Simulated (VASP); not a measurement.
# ZrOs (Pm-3m) in VASP: notebook

Runs on ZrOs. Level: r2SCAN. Tasks: single point, relaxation of cell and atoms.

Program: VASP 6.6.1. These are calculated values, not measurements. Logs are shortened: lines on timing, memory, paths and dates and some standing lists are left out, and cuts for length are marked.

### Step 1. The crystal as given

Symmetry: Pm-3m, No. 221, cubic system. Conventional cell: a = 3.273 Å, b = 3.273 Å, c = 3.273 Å, α = 90.00°, β = 90.00°, γ = 90.00°. Zr (site symmetry m-3m) is surrounded by 8 Os at 2.83 Å. Os (site symmetry m-3m) has 8 Zr at 2.83 Å as nearest neighbours.

### Step 2. Single point, r2SCAN

POSCAR

```
ZrOs
1.0
    3.2729289374      0.0000000000      0.0000000000
    0.0000000000      3.2729289374      0.0000000000
    0.0000000000      0.0000000000      3.2729289374
Zr Os
1 1
Direct
    0.5000000000      0.5000000000      0.5000000000
    0.0000000000      0.0000000000      0.0000000000
```

INCAR.step1

```
PREC = Accurate
ENCUT = 520
ISMEAR = 0
SIGMA = 0.1
LREAL = False
LASPH = True
NELM = 100
NBANDS = 17
GGA = PE
ALGO = Normal
EDIFF = 1E-4
LWAVE = True
LCHARG = False
```

INCAR.step2

```
PREC = Accurate
ENCUT = 520
EDIFF = 1E-6
ISMEAR = 0
SIGMA = 0.1
LREAL = False
LASPH = True
NELM = 100
ALGO = Normal
ISIF = 2
LWAVE = False
LCHARG = True
METAGGA = R2SCAN
LMIXTAU = True
LELF = True
LVHAR = True
NBANDS = 17
ISTART = 1
```

KPOINTS

```
Automatic mesh
0
Gamma
  14 14 14
```

Potentials or basis: VASP PAW PBE potentials, release 64 (Zr_sv, Os).

The run is started by

```bash
> cat potpaw_PBE.64/Zr_sv/POTCAR potpaw_PBE.64/Os/POTCAR > POTCAR
> cp INCAR.step1 INCAR
> mpirun -np 1 vasp_std > vasp.out
> cp INCAR.step2 INCAR
> mpirun -np 1 vasp_std > vasp.out
```

OUTCAR:

```text
PREC = Accurate
   ENCUT = 520
   EDIFF = 1E-6
   ISMEAR = 0
   LREAL = False
   LASPH = True
   NELM = 100
   ISIF = 2
   METAGGA = R2SCAN
   ISTART = 1

 ion  position               nearest neighbor table
   1  0.500  0.500  0.500-   2 2.83   2 2.83   2 2.83   2 2.83   2 2.83   2 2.83   2 2.83   2 2.83

   2  0.000  0.000  0.000-   1 2.83   1 2.83   1 2.83   1 2.83   1 2.83   1 2.83   1 2.83   1 2.83

  LATTYP: Found a simple cubic cell.
 ALAT       =     3.2729289374

  Lattice vectors:

 A1 = (   3.2729289374,   0.0000000000,   0.0000000000)
 A2 = (   0.0000000000,   3.2729289374,   0.0000000000)
 A3 = (   0.0000000000,   0.0000000000,   3.2729289374)

Analysis of symmetry for initial positions (statically):
=====================================================================
 Subroutine PRICEL returns:
 Original cell was already a primitive cell.

 Routine SETGRP: Setting up the symmetry group for a
 simple cubic supercell.

 Subroutine GETGRP returns: Found 48 space group operations
 (whereof 48 operations were pure point group operations)
 out of a pool of 48 trial point group operations.

The static configuration has the point symmetry O_h .

Analysis of symmetry for dynamics (positions and initial velocities):
=====================================================================
 Subroutine PRICEL returns:
 Original cell was already a primitive cell.

 Routine SETGRP: Setting up the symmetry group for a
 simple cubic supercell.

 Subroutine GETGRP returns: Found 48 space group operations
 (whereof 48 operations were pure point group operations)
 out of a pool of 48 trial point group operations.

The dynamic configuration has the point symmetry O_h .

 Subroutine INISYM returns: Found 48 space group operations
 (whereof 48 operations are pure point group operations),
 and found     1 'primitive' translations

----------------------------------------------------------------------------------------

                                     Primitive cell

  volume of cell :      35.0598

  direct lattice vectors                    reciprocal lattice vectors
     3.272928937  0.000000000  0.000000000     0.305536728  0.000000000  0.000000000
     0.000000000  3.272928937  0.000000000     0.000000000  0.305536728  0.000000000
     0.000000000  0.000000000  3.272928937     0.000000000  0.000000000  0.305536728

  length of vectors
     3.272928937  3.272928937  3.272928937     0.305536728  0.305536728  0.305536728

  position of ions in fractional coordinates (direct lattice)
     0.500000000  0.500000000  0.500000000
     0.000000000  0.000000000  0.000000000

  ion indices of the primitive-cell ions
   primitive index   ion index
                 1           1
                 2           2

----------------------------------------------------------------------------------------

 KPOINTS: Automatic mesh

Automatic generation of k-mesh.
 Grid dimensions read from file:
 generate k-points for:   14   14   14

 Generating k-lattice:

  Cartesian coordinates                     Fractional coordinates (reciprocal lattice)
     0.021824052  0.000000000  0.000000000     0.071428571  0.000000000  0.000000000
     0.000000000  0.021824052  0.000000000     0.000000000  0.071428571  0.000000000
     0.000000000  0.000000000  0.021824052     0.000000000  0.000000000  0.071428571

  Length of vectors
     0.021824052  0.021824052  0.021824052

  Shift w.r.t. Gamma in fractional coordinates (k-lattice)
     0.000000000  0.000000000  0.000000000

 Subroutine IBZKPT returns following result:
 ===========================================

 Found    120 irreducible k-points:

 Following reciprocal coordinates:
            Coordinates               Weight
  0.000000  0.000000  0.000000      1.000000
  0.071429  0.000000  0.000000      6.000000
  0.142857  0.000000  0.000000      6.000000
  0.214286  0.000000  0.000000      6.000000
  0.285714  0.000000  0.000000      6.000000
  0.357143  0.000000  0.000000      6.000000
[... 16 lines left out ...]
  0.285714  0.214286  0.000000     24.000000
  0.357143  0.214286  0.000000     24.000000
 [... further k-points ...]
   k-points           NKPTS =    120   k-points in BZ     NKDIM =    120   number of bands    NBANDS=     17
   number of dos      NEDOS =    301   number of ions     NIONS =      2
   total plane-waves  NPLWV =  13824
   dimension x,y,z NGX =    24 NGY =   24 NGZ =   24
   dimension x,y,z NGXF=    48 NGYF=   48 NGZF=   48
   ions per type =               1   1
   NGX,Y,Z   is equivalent  to a cutoff of  12.19, 12.19, 12.19 a.u.
   NGXF,Y,Z  is equivalent  to a cutoff of  24.38, 24.38, 24.38 a.u.
 SYSTEM =  unknown system
   PREC   = accura    normal or accurate (medium, high low for compatibility)
   ISTART =      1    job   : 0-new  1-cont  2-samecut
   ICHARG =      0    charge: 1-file 2-atom 10-const
   ISPIN  =      1    spin polarized calculation?
   LNONCOLLINEAR =      F non collinear calculations
   LSORBIT =      F    spin-orbit coupling
   LASPH  =      T    aspherical Exc in radial PAW
   ENCUT  =  520.0 eV  38.22 Ry    6.18 a.u.   6.09  6.09  6.09*2*pi/ulx,y,z
   NELM   =    100;   NELMIN=  2; NELMDL=  0     # of ELM steps
   EDIFF  = 0.1E-05   stopping-criterion for ELM
   LREAL  =      F    real-space projection
   EDIFFG = 0.1E-04   stopping-criterion for IOM
   NSW    =      0    number of steps for IOM
   IBRION =     -1    ionic relax: 0-MD 1-quasi-New 2-CG
   NFREE  =      0    steps in history (QN), initial steepest desc. (CG)
   ISIF   =      2    stress and relaxation
   ISYM   =      2    0-nonsym 1-usesym 2-fastsym
   POTIM  = 0.5000    time-step for ionic-motion
   TEBEG  =    0.0;   TEEND  =   0.0 temperature during run
   PSTRESS=    0.0 pullay stress
   NELECT =      20.0000    total number of electrons
   NUPDOWN=      -1.0000    fix difference up-down
   EMIN   =  10.00;   EMAX   =-10.00  energy-range for DOS
   EFERMI =   0.00;   METHOD = LEGACY
   ISMEAR =     0;   SIGMA  =   0.10  broadening in eV -4-tet -1-fermi 0-gaus
   EFERMI_NEDOS =   21; number of points for ismear=-14 and -15
   IALGO  =     38    algorithm
   IMIX   =      4    mixing-type and parameters
     AMIX     =   0.40;   BMIX     =  1.00
     AMIX_MAG =   1.60;   BMIX_MAG =  1.00
  volume/ion in A,a.u.               =      17.53       118.30
  Fermi-wavevector in a.u.,A,eV,Ry     =   1.357735  2.565747 25.081572  1.843444
  Thomas-Fermi vector in A             =   2.484628
   LORBIT       =      0    0 simple, 1 ext, 2 COOP (PROOUT), +10 PAW based schemes
   METAGGA = R2SCAN    functional components
   LHFCALC =     F    Hartree Fock is set to
   AEXX    =    0.0000 exact exchange contribution
   IVDW    =     0    specifies the selected vdW correction
   LEPSILON=     F    determine dielectric tensor
   LRPA    =     F    only Hartree local field effects (RPA)
 non-spin polarized calculation
 Gauss-broadening in eV      SIGMA  =   0.10
  energy-cutoff  :      520.00
  volume of cell :       35.06
 maximum number of plane-waves:       968
   NGX = 13   NGY = 13   NGZ = 13

 number of electron      20.0000000 magnetization

 Free energy of the ion-electron system (eV)
  ---------------------------------------------------
  ext. energy  EPLUGINS =         0.00000000
  ---------------------------------------------------
  free energy    TOTEN  =       -77.08623703 eV

  energy without entropy =      -77.08448427  energy(sigma->0) =      -77.08536065

 E-fermi :   9.7096     XC(G=0): -13.6571

 val. band max:        9.6966721262   @ k =   0.3571   0.0714   0.0000
 cond. band min:       9.7172385757   @ k =   0.5000   0.1429   0.0000
 fundamental gap:      0.0205664494
 Fermi energy:         9.7095970804

 k-point     1 :       0.0000    0.0000    0.0000
  band No.  band energies     occupation
      1     -40.8681      2.00000
      2     -18.0166      2.00000
      3     -18.0166      2.00000
      4     -18.0166      2.00000
      5       1.3003      2.00000
      6       4.3863      2.00000
[... 9 lines left out ...]
     16      18.0220      0.00000
     17      18.0220      0.00000

 k-point     2 :       0.0714    0.0000    0.0000
  band No.  band energies     occupation
      1     -40.8658      2.00000
      2     -18.0436      2.00000
      3     -18.0156      2.00000
      4     -18.0156      2.00000
      5       1.4162      2.00000
      6       4.4408      2.00000
[... 9 lines left out ...]
     16      17.6655      0.00000
     17      18.6350      0.00000

 k-point     3 :       0.1429    0.0000    0.0000
  band No.  band energies     occupation
      1     -40.8593      2.00000
      2     -18.1186      2.00000
      3     -18.0127      2.00000
      4     -18.0127      2.00000
      5       1.7547      2.00000
      6       4.6021      2.00000
[... 9 lines left out ...]
     16      16.8080      0.00000
     17      19.9267      0.00000

 k-point     4 :       0.2143    0.0000    0.0000
  band No.  band energies     occupation
      1     -40.8499      2.00000
      2     -18.2253      2.00000
      3     -18.0086      2.00000
      4     -18.0086      2.00000
      5       2.2892      2.00000
      6       4.8634      2.00000
[... 9 lines left out ...]
     16      15.8607      0.00000
     17      21.4630      0.00000
[... 343 lines left out ...]
      1     -40.8336      2.00000
      2     -18.2245      2.00000
      3     -18.1787      2.00000
      4     -17.9950      2.00000
      5       3.0377      2.00000
      6       5.2088      2.00000
[... 9 lines left out ...]
     16      17.2714      0.00000
     17      19.7158      0.00000

 k-point    23 :       0.2857    0.2143    0.0000
  band No.  band energies     occupation
      1     -40.8242      2.00000
      2     -18.3134      2.00000
      3     -18.1840      2.00000
      4     -17.9872      2.00000
      5       3.5002      2.00000
      6       5.3456      2.00000
[... 9 lines left out ...]
     16      16.5999      0.00000
     17      20.3636      0.00000

 k-point    24 :       0.3571    0.2143    0.0000
  band No.  band energies     occupation
      1     -40.8157      2.00000
      2     -18.4060      2.00000
      3     -18.1745      2.00000
      4     -17.9802      2.00000
      5       3.9516      2.00000
      6       5.4214      2.00000
[... 9 lines left out ...]
     16      15.9102      0.00000
     17      21.2530      0.00000

 [... further k-points ...]

------------------------ aborting loop because EDIFF is reached ----------------------------------------

  FORCE on cell =-STRESS in cart. coord.  units (eV):
  Direction    XX          YY          ZZ          XY          YZ          ZX
  --------------------------------------------------------------------------------------
  -------------------------------------------------------------------------------------
  Total        0.0135710      0.0135710      0.0135710     -0.0000000     -0.0000000      0.0000000
  in kB        0.6201721      0.6201721      0.6201721     -0.0000000     -0.0000000      0.0000000
  external PRESSURE =       0.6201721 kB  Pullay stress =       0.0000000 kB

 VOLUME and BASIS-vectors are now :
 -----------------------------------------------------------------------------
  energy-cutoff  :      520.00
  volume of cell :       35.06
      direct lattice vectors                 reciprocal lattice vectors
     3.272928937  0.000000000  0.000000000     0.305536728  0.000000000  0.000000000
     0.000000000  3.272928937  0.000000000     0.000000000  0.305536728  0.000000000
     0.000000000  0.000000000  3.272928937     0.000000000  0.000000000  0.305536728

 POSITION                                       TOTAL-FORCE (eV/Angst)
 -----------------------------------------------------------------------------------
      1.63646      1.63646      1.63646         0.000000      0.000000      0.000000
      0.00000      0.00000      0.00000         0.000000      0.000000      0.000000
 -----------------------------------------------------------------------------------
    total drift:                                0.000000     -0.000000     -0.000000

  FREE ENERGIE OF THE ION-ELECTRON SYSTEM (eV)
  ---------------------------------------------------
  free  energy   TOTEN  =       -77.0862370312 eV

  energy  without entropy=      -77.0844842749  energy(sigma->0) =      -77.08536065
```

Run time: 100 s. Hardware: 1 thread of Intel Xeon Platinum 8259CL at 2.50GHz (Skylake/Cascade Lake), shared host; peak memory 0.2 GiB.

Results:

| Property | Result |
| --- | --- |
| Free energy | -77.0862 eV |
| Pressure | 0.1 GPa |
| Band gap on the k mesh | none (metal or under the smearing width) |

Caveat: the PAW data sets were made with another functional, which shifts forces and pressure a little.

### Step 3. Relaxation of cell and atoms, r2SCAN

This run uses another cell than the first one, of 17.37 Å³/atom, 0.991 times its volume.

POSCAR

```
ZrOs
1.0
    3.2630000000      0.0000000000      0.0000000000
    0.0000000000      3.2630000000      0.0000000000
    0.0000000000      0.0000000000      3.2630000000
Zr Os
1 1
Direct
    0.5000000000      0.5000000000      0.5000000000
    0.0000000000      0.0000000000      0.0000000000
```

INCAR.step1

```
  PREC = Accurate
  ENCUT = 600
  ISMEAR = 0
  SIGMA = 0.1
  LREAL = False
  LASPH = True
  NELM = 100
  GGA = PE
  ALGO = Normal
  EDIFF = 1E-4
  LWAVE = True
  LCHARG = False
```

INCAR.step2

```
  PREC = Accurate
  ENCUT = 600
  EDIFF = 1E-6
  ISMEAR = 0
  SIGMA = 0.1
  LREAL = False
  LASPH = True
  NELM = 100
  ALGO = Normal
  ISIF = 3
  LWAVE = False
  LCHARG = False
  METAGGA = R2SCAN
  LMIXTAU = True
  IBRION = 2
  NSW = 100
  EDIFFG = -0.005
  ISTART = 1
```

KPOINTS is that of step 2.

Potentials or basis: VASP PAW PBE potentials, release 64 (Zr_sv, Os).

The run is started by

```bash
> cat potpaw_PBE.64/Zr_sv/POTCAR potpaw_PBE.64/Os/POTCAR > POTCAR
> cp INCAR.step1 INCAR
> mpirun -np 1 vasp_std > vasp.out
> cp INCAR.step2 INCAR
> mpirun -np 1 vasp_std > vasp.out
```

It took 8.7 min on 1 thread of Intel Xeon Platinum 8259CL at 2.50GHz (Skylake/Cascade Lake), shared host; peak memory 0.23 GiB.

The run converged. Its results:

| Item | Value |
| --- | --- |
| Free energy | -77.0840 eV |
| Relaxed volume | 17.54 Å³/atom |
| Relaxed cell | a = 3.273 Å, b = 3.273 Å, c = 3.273 Å, α = 90.00°, β = 90.00°, γ = 90.00° |
| Space group after relaxing (to 0.05 Å) | Pm-3m (No. 221) |
| Energy gained by relaxing | 1.1 meV/atom |
| Ionic steps | 3 |
| Pressure after relaxing | 0.0 GPa |
| Band gap on the k mesh | none (metal or under the smearing width) |

The path:
```tsv
step	energy change (eV)	largest force (eV/Å)	pressure (GPa)	volume (Å³)
1	0.0000	0.0000	2.15	34.74
2	0.0114	0.0000	-5.02	35.93
3	-0.0022	0.0000	-0.01	35.08
```

Final structure:
```
CELL_PARAMETERS angstrom
3.27349 0.00000 0.00000
0.00000 3.27349 0.00000
0.00000 0.00000 3.27349
ATOMIC_POSITIONS crystal
Zr 0.50000 0.50000 0.50000
Os 0.00000 0.00000 0.00000
```

Levels at points of the mesh, in eV from the Fermi level:
| k point | band 7 | band 8 | band 9 | band 10 | band 11 | band 12 | band 13 | band 14 |
| --- | --- | --- | --- | --- | --- | --- | --- | --- |
| (0.00, 0.00, 0.00) | -5.32 | -1.74 | -1.74 | -1.74 | 2.36 | 2.36 | 5.33 | 5.33 |
| (0.50, 0.00, 0.00) | -3.57 | -1.90 | -1.90 | -1.02 | -0.87 | 1.04 | 1.04 | 1.14 |
| (0.50, 0.50, 0.00) | -3.51 | -3.51 | 0.64 | 0.70 | 1.06 | 1.06 | 2.94 | 5.29 |
| (0.50, 0.50, 0.50) | -3.18 | -2.27 | -2.27 | -2.27 | 0.75 | 0.75 | 4.08 | 5.47 |

Caveat: the PAW data sets were made with another functional, which shifts forces and pressure a little. Spin-orbit coupling is left out, which matters for the levels of Os.

### Step 4. Single point, r2SCAN

POSCAR

```
ZrOs
1.0
    3.2729289374      0.0000000000      0.0000000000
    0.0000000000      3.2729289374      0.0000000000
    0.0000000000      0.0000000000      3.2729289374
Zr Os
1 1
Direct
    0.5000000000      0.5000000000      0.5000000000
    0.0000000000      0.0000000000      0.0000000000
```

INCAR.step1

```
SYSTEM = ZrOs
PREC = Accurate ; ENCUT = 520
ISMEAR = 0 ; SIGMA = 0.1
LREAL = .FALSE. ; LASPH = .TRUE.
NELM = 100 ; NBANDS = 17
GGA = PE ; ALGO = Normal
EDIFF = 1E-4 ; LWAVE = .TRUE.
LCHARG = .FALSE.
```

INCAR.step2

```
SYSTEM = ZrOs
PREC = Accurate ; ENCUT = 520
EDIFF = 1E-7 ; ISMEAR = 0
SIGMA = 0.1 ; LREAL = .FALSE.
LASPH = .TRUE. ; NELM = 100
ALGO = Normal ; ISIF = 2
LWAVE = .FALSE. ; LCHARG = .TRUE.
METAGGA = R2SCAN ; LMIXTAU = .TRUE.
LELF = .TRUE. ; LVHAR = .TRUE.
NBANDS = 17 ; ISTART = 1
```

KPOINTS

```
Automatic mesh
0
G
  14 14 14
  0 0 0
```

The run is started by

```bash
> cat potpaw_PBE.64/Zr_sv/POTCAR potpaw_PBE.64/Os/POTCAR > POTCAR
> cp INCAR.step1 INCAR
> mpirun -np 1 vasp_std > vasp.out
> cp INCAR.step2 INCAR
> mpirun -np 1 vasp_std > vasp.out
```

Wall time 1.8 min (1 thread of Intel Xeon Platinum 8259CL at 2.50GHz (Skylake/Cascade Lake), shared host); peak memory 0.2 GiB.

Results (log left out):

| Property | Result |
| --- | --- |
| Free energy | -77.0862 eV |
| Pressure | 0.1 GPa |
| Band gap on the k mesh | none (metal or under the smearing width) |

Levels at points of the mesh, in eV from the Fermi level:
```
           k point  band 6  band 7  band 8  band 9  band 10  band 11  band 12  band 13  band 14  band 15
(0.00, 0.00, 0.00)   -5.32   -5.32   -1.74   -1.74    -1.74     2.36     2.36     5.33     5.33     5.33
(0.50, 0.00, 0.00)   -3.70   -3.57   -1.90   -1.90    -1.02    -0.87     1.04     1.04     1.14     3.56
(0.50, 0.50, 0.00)   -5.22   -3.51   -3.51    0.64     0.70     1.06     1.06     2.94     5.29     5.69
(0.50, 0.50, 0.50)   -3.18   -3.18   -2.28   -2.28    -2.28     0.75     0.75     4.08     5.47     5.47
```

Caveat: the PAW data sets were made with another functional, which shifts forces and pressure a little. The run has no spin-orbit coupling, so splittings on Os are missing.
